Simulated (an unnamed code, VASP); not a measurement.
# Cross-check of CsI between VASP and the unnamed code

Wanted: the spread between two codes on one cell, functional and k mesh. The cell is taken from a series of VASP runs on this material, whose earlier steps may have relaxed, scaled or displaced it; both programs get it as it stands.

Program: the unnamed code. Level of theory: plane waves, with VASP 6.6.1 beside it; relaxation of cell and atoms at PBEsol. Results are calculated unless marked as measured.

### Step 1. Set-up

The structure is cubic, space group Pm-3m (No. 221). The conventional cell has a = 4.514 Å, b = 4.514 Å, c = 4.514 Å, α = 90.00°, β = 90.00°, γ = 90.00°. Nearest to Cs lie 8 I at 3.91 Å. Nearest to I lie 8 Cs at 3.91 Å. Farther neighbours and most contacts between anions are not listed.

### Step 2. The unnamed code: relaxation of cell and atoms, PBEsol

The unnamed code runs on its default PAW (the set named soft_2) files.

The relaxed volume is the usual yardstick between codes: its relative difference is about their pressure difference at one cell divided by the bulk modulus.

The input, input.yaml:

```yaml
crystal:
  lattice:
    - [4.5142836982, 0.0, 0.0]
    - [0.0, 4.5142836982, 0.0]
    - [0.0, 0.0, 4.5142836982]
  atoms:
    - { symbol: Cs, position: [0.0, 0.0, 0.0] }
    - { symbol: I, position: [0.5, 0.5, 0.5] }
hamiltonian:
  xc: pbesol
  pseudopotentials: { kind: paw }
kpoints:
  mp_grid: { grid: [6, 6, 6] }
scf:
  occupations: { method: gaussian, width: 0.03 }
relax:
  f_tol: 0.01
  max_steps: 60
  cell: { stress_tol: 0.05 }
output:
  forces: true
  stress: true
```

On the command line:

```bash
> dft run input.yaml --threads 4 --pin off --max-ram 9216MiB --backend cpu --events-out ev --progress --plain --runs-dir out
```

Numbers of over 12 decimals in the logs are rounded to 6 here.

The program printed:

```text
Engine: dft, aarch64-unknown-linux-gnu
Pseudopotentials: kind: paw
Pseudopotential: Cs, paw, valence charge 9, recommended cutoff 420 eV (normal), Cs.paw
Pseudopotential: I, paw, valence charge 17, recommended cutoff 420 eV (normal), I.paw
Functional definition: PBEsol
  exchange = pbesol_x
  correlation = pbesol_c
Crystal: 2 atoms, lattice volume = 91.995 Å³
Basis set: ecut = 420 eV, 1791 PW (Γ), exchange–correlation on 64×64×64 points (8 copies of the dense FFT grid, shifted against one another)
Bands: 17, of which v1, the nominal top of the filled ones, is band 13 counted from 1 (12 counted from 0)
Symmetry: 48 space group operations
Space group: Pm-3m (ITA 221), of the structure as read, at distance tolerance 4.5e-5 Å
k-points: 20 of 216
Non-local potential: Cs, projectors of the file, l = 0: 3, l = 1: 2, l = 2: 2, l = 3: 2
Non-local potential: I, projectors of the file, l = 0: 2, l = 1: 2, l = 2: 2, l = 3: 2
PAW form: soft (Blöchl's): semilocal exchange-correlation on the pseudo side does not see the compensation charge
PAW frozen core: Cs, regenerated for the run's functional, and the local potential with it (the file was generated under x = pbe(κ = 0.804, μ = 0.219515), c = pbe(β = 0.066725))
PAW frozen core: I, regenerated for the run's functional, and the local potential with it (the file was generated under x = pbe(κ = 0.804, μ = 0.219515), c = pbe(β = 0.066725))
PAW one-centre angular grid: Cs, 194 points (default); XC on 64 Gauss nodes
PAW one-centre angular grid: I, 590 points (default); XC on 64 Gauss nodes
Initial density: superposition of atomic densities (neutral atoms: chi_scale 0, normalization atom), corrected by the library's trained network
Initial wavefunctions: pseudopotential atomic-orbital guess
Functional: x = pbesol(κ = 0.804, μ = 0.123457), c = pbesol(β = 0.046)
SCF iter   1: F=—  HF=-13021.172230 eV  |F-HF|=—  |Δ(HF+E_count)|=         —  Δρ=1.67e-3  dr2=3.26e-3  ethr=1.77e-3  ⟨swp⟩=8.6  Hψ=2013  notcnv=0
preconditioner: auto → Resta (q_TF=auto, 2.210 Å⁻¹)  ε∞=2.8  [insulator: Δε(μ)=3.819 eV  Ē_g=10.811 eV  σ=0.030 eV  W_gap=1.00  n_scr=18 (ndim 8)  ℏωp=14.5 eV  f_vac=0.011  D(μ)=0.00/eV (n_scr^D=0)  ε∞_Penn≈2.8]
SCF iter   2: F=—  HF=-13021.172270 eV  |F-HF|=—  |Δ(HF+E_count)|=   3.94e-5  Δρ=8.90e-4  dr2=7.89e-4  ethr=1.25e-5  ⟨swp⟩=2.1  Hψ=733  notcnv=0
SCF iter   3: F=—  HF=-13021.172703 eV  |F-HF|=—  |Δ(HF+E_count)|=   4.34e-4  Δρ=2.14e-4  dr2=4.83e-5  ethr=3.04e-6  ⟨swp⟩=2.0  Hψ=482  notcnv=0
SCF iter   4: F=—  HF=-13021.172764 eV  |F-HF|=—  |Δ(HF+E_count)|=   6.06e-5  Δρ=2.45e-5  dr2=4.11e-7  ethr=1.86e-7  ⟨swp⟩=2.0  Hψ=492  notcnv=0
iter 5 did not close the SCF: its close was put off for the readings that it lacked (scf_convergence_deferred on its scf_iter line)
SCF iter   5: F=-13021.172765 eV  HF=-13021.172765 eV  |F-HF|=1.91e-8  |Δ(HF+E_count)|=   1.12e-6  Δρ=5.17e-6  dr2=2.30e-8  ethr=1.58e-9  ⟨swp⟩=2.2  Hψ=596  notcnv=0
SCF iter   6: F=-13021.172765 eV  HF=-13021.172765 eV  |F-HF|=1.56e-9  |Δ(HF+E_count)|=   2.99e-8  Δρ=1.04e-6  dr2=1.00e-9  ethr=8.83e-11  ⟨swp⟩=2.7  Hψ=1227  notcnv=0
SCF 1 converged in 6 iterations: F = -13021.172765 eV  dr2 = 1.00e-9
  greatest PAW one-centre occupation: 0.999 electrons in one spin orbital (limit 2), on the I atom at site 1 (counted from 0), in its partial waves of l = 2
relax step   1: F+E_penalty+E_count = -13021.17276511 eV  Δ(F+E_penalty+E_count) = +0.000e0 eV  max|allowed force component| = 1.012e-29 eV/Å  Δτ_max = 0.0000 Å  P = -0.060 GPa  Ω = 91.995 Å³  (6 SCF iters, dr2 threshold 1.00e-7 eV, accepted)
[...]
relax step   2: F+E_penalty+E_count = -13021.17282218 eV  Δ(F+E_penalty+E_count) = -5.707e-5 eV  max|allowed force component| = 2.919e-29 eV/Å  Δτ_max = 0.0000 Å  P = -0.039 GPa  Ω = 91.841 Å³  energy of the carried Pulay correction = +8.923e-6 eV  (4 SCF iters, dr2 threshold 9.09e-9 eV, accepted)
[...]
relax step   3: F+E_penalty+E_count = -13021.17282202 eV  Δ(F+E_penalty+E_count) = +1.573e-7 eV  max|allowed force component| = 1.275e-29 eV/Å  Δτ_max = 0.0000 Å  P = -0.039 GPa  Ω = 91.841 Å³  stress off target by 3.93e-2 GPa  SCF on the basis re-selected at this cell (its energy is not comparable with the rows above)  (5 SCF iters)
basis re-selected at this cell: Δ(F+E_penalty+E_count) = +1.573e-7 eV, ΔP = -0.000 GPa vs the last step (what re-selecting the basis moved, of the pressure what is left beyond the Pulay correction that the steps carried, after the strain that the cell walked since its last selection, with what the two solves' SCF thresholds leave and, on support functions, any second-order correction that the steps lacked; it is no m [...]
SCF converged after 5 iterations
Free energy (F): -13021.172822 eV
Harris-Foulkes:  -13021.172822 eV  (|F-HF|=5.46e-12)
Internal energy: -13021.172822 eV  (E = F + TS)
E sigma→0 (E₀):  -13021.172822 eV
Fermi energy:    6.116527 eV
--- Per-component energies (eV) ---
  E_band       = -428.578864
  E_kinetic    = 332.236339
  E_local      = -2409.218353  (includes V_loc(G=0)·N_el)
  E_nonlocal   = -57.077071
  E_hartree    = 1200.474125
  E_xc         = -300.472694
  E_vxc        = -255.414822  (∫ρ·V_xc dr)
  E_paw        = -9720.810995  (= ΣΔE_a)
  E_vpaw       = -440.053270  (= ΣTr[D̂ρ^β])
  E_aug_tail   = 0.000005  (compensation charges beyond the density's cutoff)
  E_ewald      = -2066.860480
  E_core_change = 0.556302  (= ΣΔE_core)
  E_smearing   = -0.000000  (= −TS)
  E_closure    = 0.000000  (closes the sum)
  Σ components = -13021.172822   (vs F -13021.172822, Δ=0.00e0)
--- Forces (eV/Å), atoms counted from 1 ---
  atom   1  Cs    -0.00000000     0.00000000    -0.00000000
  atom   2  I      0.00000000    -0.00000000     0.00000000
  max |Σ_I F_I| component: 2.50e-29 eV/Å
--- Stress (GPa, compression-positive) ---
       -0.039304      -0.000000       0.000000
       -0.000000      -0.039304      -0.000000
        0.000000      -0.000000      -0.039304
  P = ⅓ Tr σ = -0.0393 GPa (-0.393 kbar)
--- Relaxed structure (2 steps of the walk, 2 accepted, 1 SCFs on fresh bases) ---
  F+E_penalty+E_count = -13021.17282202 eV   max|allowed force component| = 1.275e-29 eV/Å   (the final SCF, on the basis selected at the relaxed cell)
  cell:  # Å, volume = 91.8406 Å³
    - [4.511749, 0, 0]
    - [0, 4.511749, 0]
    - [0, 0, 4.511749]
  atoms:
    - { symbol: Cs, position: [0, 0, 0] }
    - { symbol: I, position: [0.500000, 0.500000, 0.500000] }
```

Wall time 2.7 s (4 threads of Arm Neoverse N1, shared host); peak memory 0.39 GiB; 9 s of CPU time.

### Step 3. VASP: relaxation of cell and atoms, PBEsol

The same cell, functional, mesh and smearing now go to VASP, with its own data sets and cutoff.

Lines of VASP's logs that name or quote its potential files are left out.

The input, INCAR:

```
SYSTEM = CsI
PREC = Accurate
ENCUT = 450
EDIFF = 1E-06
NELM = 100
ISMEAR = 0
SIGMA = 0.03
LREAL = .FALSE.
ALGO = Normal
GGA = PS
NBANDS = 14
LORBIT = 11
LWAVE = .FALSE.
LCHARG = .FALSE.
KPAR = 2
IBRION = 2
NSW = 50
ISIF = 3
EDIFFG = -0.01
```

The input, POSCAR:

```
CsI
1.0
    4.5142836982      0.0000000000      0.0000000000
    0.0000000000      4.5142836982      0.0000000000
    0.0000000000      0.0000000000      4.5142836982
Cs I
1 1
Direct
    0.0000000000      0.0000000000      0.0000000000
    0.5000000000      0.5000000000      0.5000000000
```

The input, KPOINTS:

```
Automatic mesh
0
Gamma
6 6 6
0 0 0
```

Potentials, in the order of the species: Cs_sv and I (PBE family, release 64).

On the command line:

```bash
> mpirun -np 2 vasp_std
```

The program printed:

```text
[banner, memory and clock lines left out]
running    2 mpi-ranks, on    1 nodes
 distrk:  each k-point on    1 cores,    2 groups
 distr:  one band on    1 cores,    1 groups

 POSCAR found type information on POSCAR CsI
 POSCAR found :  2 types and       2 ions
|                                                                             |
|               ----> ADVICE to this user running VASP <----                  |
|                                                                             |
|     You enforced a specific xc type in the INCAR file but a different       |
|     [... a line on the potential file left out ...]
|     I HOPE YOU KNOW WHAT YOU ARE DOING!                                     |
|                                                                             |

 LDA part: xc-table for (Slater+PW92), standard interpolation
 POSCAR, INCAR and KPOINTS ok, starting setup
 FFT: planning ... GRIDC
 FFT: planning ... GRID_SOFT
 FFT: planning ... GRID
 WAVECAR not read
 entering main loop
       N       E                     dE             d eps       ncg     rms          rms(c)
DAV:   1     0.808199935737E+02    0.80820E+02   -0.55285E+03   560   0.834E+02
DAV:   2     0.796168961663E+00   -0.80024E+02   -0.73531E+02   800   0.139E+02
DAV:   3    -0.582114632069E+01   -0.66173E+01   -0.65989E+01   734   0.457E+01
DAV:   4    -0.590448374426E+01   -0.83337E-01   -0.83330E-01   710   0.636E+00
DAV:   5    -0.590539145313E+01   -0.90771E-03   -0.90770E-03   740   0.617E-01    0.141E+00
DAV:   6    -0.579629775359E+01    0.10909E+00   -0.90563E-02   668   0.160E+00    0.949E-01
DAV:   7    -0.577261078331E+01    0.23687E-01   -0.83862E-02   674   0.149E+00    0.497E-01
DAV:   8    -0.577484381339E+01   -0.22330E-02   -0.99822E-03   608   0.556E-01    0.731E-02
DAV:   9    -0.577472078063E+01    0.12303E-03   -0.48891E-04   728   0.131E-01    0.458E-02
DAV:  10    -0.577477113229E+01   -0.50352E-04   -0.17101E-04   614   0.647E-02    0.345E-02
DAV:  11    -0.577476396264E+01    0.71696E-05   -0.42965E-05   698   0.313E-02    0.765E-03
DAV:  12    -0.577476402266E+01   -0.60019E-07   -0.35897E-06   638   0.124E-02
   1 F= -.57747640E+01 E0= -.57747640E+01  d E =-.577476E+01
 curvature:   0.00 expect dE= 0.000E+00 dE for cont linesearch  0.000E+00
 trial: gam= 0.00000 g(F)=  0.000E+00 g(S)=  0.396E-06 ort = 0.000E+00 (trialstep = 0.100E+01)
 search vector abs. value=  0.396E-06
 reached required accuracy - stopping structural energy minimisation
```

Parts of OUTCAR (step 3):

```text
ion  position               nearest neighbor table
   1  0.000  0.000  0.000-
   2  0.500  0.500  0.500-

  LATTYP: Found a simple cubic cell.
 ALAT       =     4.5142836982

 Subroutine GETGRP returns: Found 48 space group operations
 (whereof 48 operations were pure point group operations)

The static configuration has the point symmetry O_h .

 Found     20 irreducible k-points:

   k-points           NKPTS =     20   k-points in BZ     NKDIM =     20   number of bands    NBANDS=     14

   dimension x,y,z NGX =    32 NGY =   32 NGZ =   32
   dimension x,y,z NGXF=    64 NGYF=   64 NGZF=   64

   ENCUT  =  450.0 eV  33.07 Ry    5.75 a.u.   7.81  7.81  7.81*2*pi/ulx,y,z

   NELECT =      16.0000    total number of electrons

 k-points in reciprocal lattice and weights: Automatic mesh
   0.00000000  0.00000000  0.00000000       0.005
   0.16666667  0.00000000  0.00000000       0.028
   0.33333333  0.00000000  0.00000000       0.028
   0.50000000  0.00000000  0.00000000       0.014
   0.16666667  0.16666667  0.00000000       0.056
   0.33333333  0.16666667  0.00000000       0.111
   0.50000000  0.16666667  0.00000000       0.056
   0.33333333  0.33333333  0.00000000       0.056
   0.50000000  0.33333333  0.00000000       0.056
[...]
0.50000000  0.50000000  0.33333333       0.028
   0.50000000  0.50000000  0.50000000       0.005

 average (electrostatic) potential at core
       1 -48.8229       2 -92.8576

 E-fermi :   1.0697

 k-point     1 :       0.0000    0.0000    0.0000
  band No.  band energies     occupation
    ...
      4      -6.0905      2.00000
      5      -6.0905      2.00000
      6       0.8235      2.00000
      7       0.8235      2.00000
      8       0.8235      2.00000
      9       4.7228      0.00000
     10       4.9274      0.00000
     11       4.9274      0.00000
     12       8.7235      0.00000
     13       8.7235      0.00000
    ...

 k-point     2 :       0.1667    0.0000    0.0000
  band No.  band energies     occupation
    ...
      4      -6.0719      2.00000
      5      -6.0719      2.00000
      6       0.3035      2.00000
      7       0.7784      2.00000
      8       0.7784      2.00000
      9       5.1004      0.00000
     10       5.3009      0.00000
     11       5.6150      0.00000
     12       8.6325      0.00000
     13       8.6325      0.00000
    ...

 k-point     3 :       0.3333    0.0000    0.0000
  band No.  band energies     occupation
    ...
      4      -6.0339      2.00000
      5      -6.0339      2.00000
      6      -0.4652      2.00000
      7       0.6851      2.00000
      8       0.6851      2.00000
      9       5.5794      0.00000
     10       6.5113      0.00000
     11       7.0110      0.00000
     12       8.3715      0.00000
     13       8.6687      0.00000
    ...

  Total       -0.0023380     -0.0023380     -0.0023380      0.0000000      0.0000000     -0.0000000
  in kB       -0.0407185     -0.0407185     -0.0407185      0.0000000      0.0000000     -0.0000000
  external PRESSURE =      -0.0407185 kB  Pullay stress =       0.0000000 kB

  energy-cutoff  :      450.00
  volume of cell :       92.00
      direct lattice vectors                 reciprocal lattice vectors
     4.514283698  0.000000000  0.000000000     0.221519086  0.000000000  0.000000000
     0.000000000  4.514283698  0.000000000     0.000000000  0.221519086  0.000000000
     0.000000000  0.000000000  4.514283698     0.000000000  0.000000000  0.221519086

 POSITION                                       TOTAL-FORCE (eV/Angst)
 -----------------------------------------------------------------------------------
      0.00000      0.00000      0.00000         0.000000      0.000000      0.000000
      2.25714      2.25714      2.25714         0.000000      0.000000      0.000000
 -----------------------------------------------------------------------------------
    total drift:                                0.000000      0.000000     -0.000000

  FREE ENERGIE OF THE ION-ELECTRON SYSTEM (eV)
  ---------------------------------------------------
  free  energy   TOTEN  =        -5.7747640227 eV

  energy  without entropy=       -5.7747640227  energy(sigma->0) =       -5.77476402

 reached required accuracy - stopping structural energy minimisation

 total charge
# of ion       s       p       d       tot
------------------------------------------
    1        1.849   4.686   0.033   6.568
    2        1.495   2.824   0.002   4.321
--------------------------------------------------
tot          3.344   7.511   0.035  10.890

[... 3 further parts left out ...]
```

### Step 4. Comparison

Known differences besides the potentials themselves: both relaxations stop at a tolerance, which leaves soft axes loose, and VASP keeps its plane-wave basis; the data sets hold 26 valence electrons in the unnamed code (default PAW (the set named soft_2) files) and 16 in VASP; the cutoff is 420 eV in the unnamed code and 450 eV in VASP; the unnamed code makes its cores anew for this functional, VASP keeps those of its PBE data sets; VASP leaves aspherical gradient terms in its spheres out (LASPH is not set), the unnamed code keeps them; the unnamed code adds a Pulay correction to the stress that steers its cell, VASP none. Total energies have different zeros and are not compared.

The two programs side by side:

| quantity | unnamed code | VASP | difference |
| --- | --- | --- | --- |
| volume (Å³) | 91.84 | 92.00 | -0.17 % |
| edge a after relaxation, in the typed setting (Å) | 4.512 | 4.514 | -0.06 % |

The walks stopped with -0.04 GPa left in the unnamed code and 0.00 GPa in VASP; each walk ends within a tolerance, so the volume difference is uncertain by about these residues over the bulk modulus, most in soft cells.

### Step 5. Outcome

- difference in volume (relaxation of cell and atoms, PBEsol): -0.17 %

The difference in volume is -0.17 % (relaxation of cell and atoms, PBEsol), within the 1.2 % picked in this series as the mark of a large difference, as far as the stopping tolerances let one tell. Such differences can come from data sets, numerical settings and the points named under the comparisons, not from the functional's error against experiment.

[Lines on the potential files, build, host, timing and source positions are cut from VASP's logs without a mark.]

[Logs are printed without paths, hosts, clocks, repeated set-up lines and the standing remarks that a program may print on its own settings, such as how far it seeks lower states.]

[Hosts, paths, dates, database ids (printed as entryN), source tags and the programs' standing remarks are cut or masked in the printed files.]
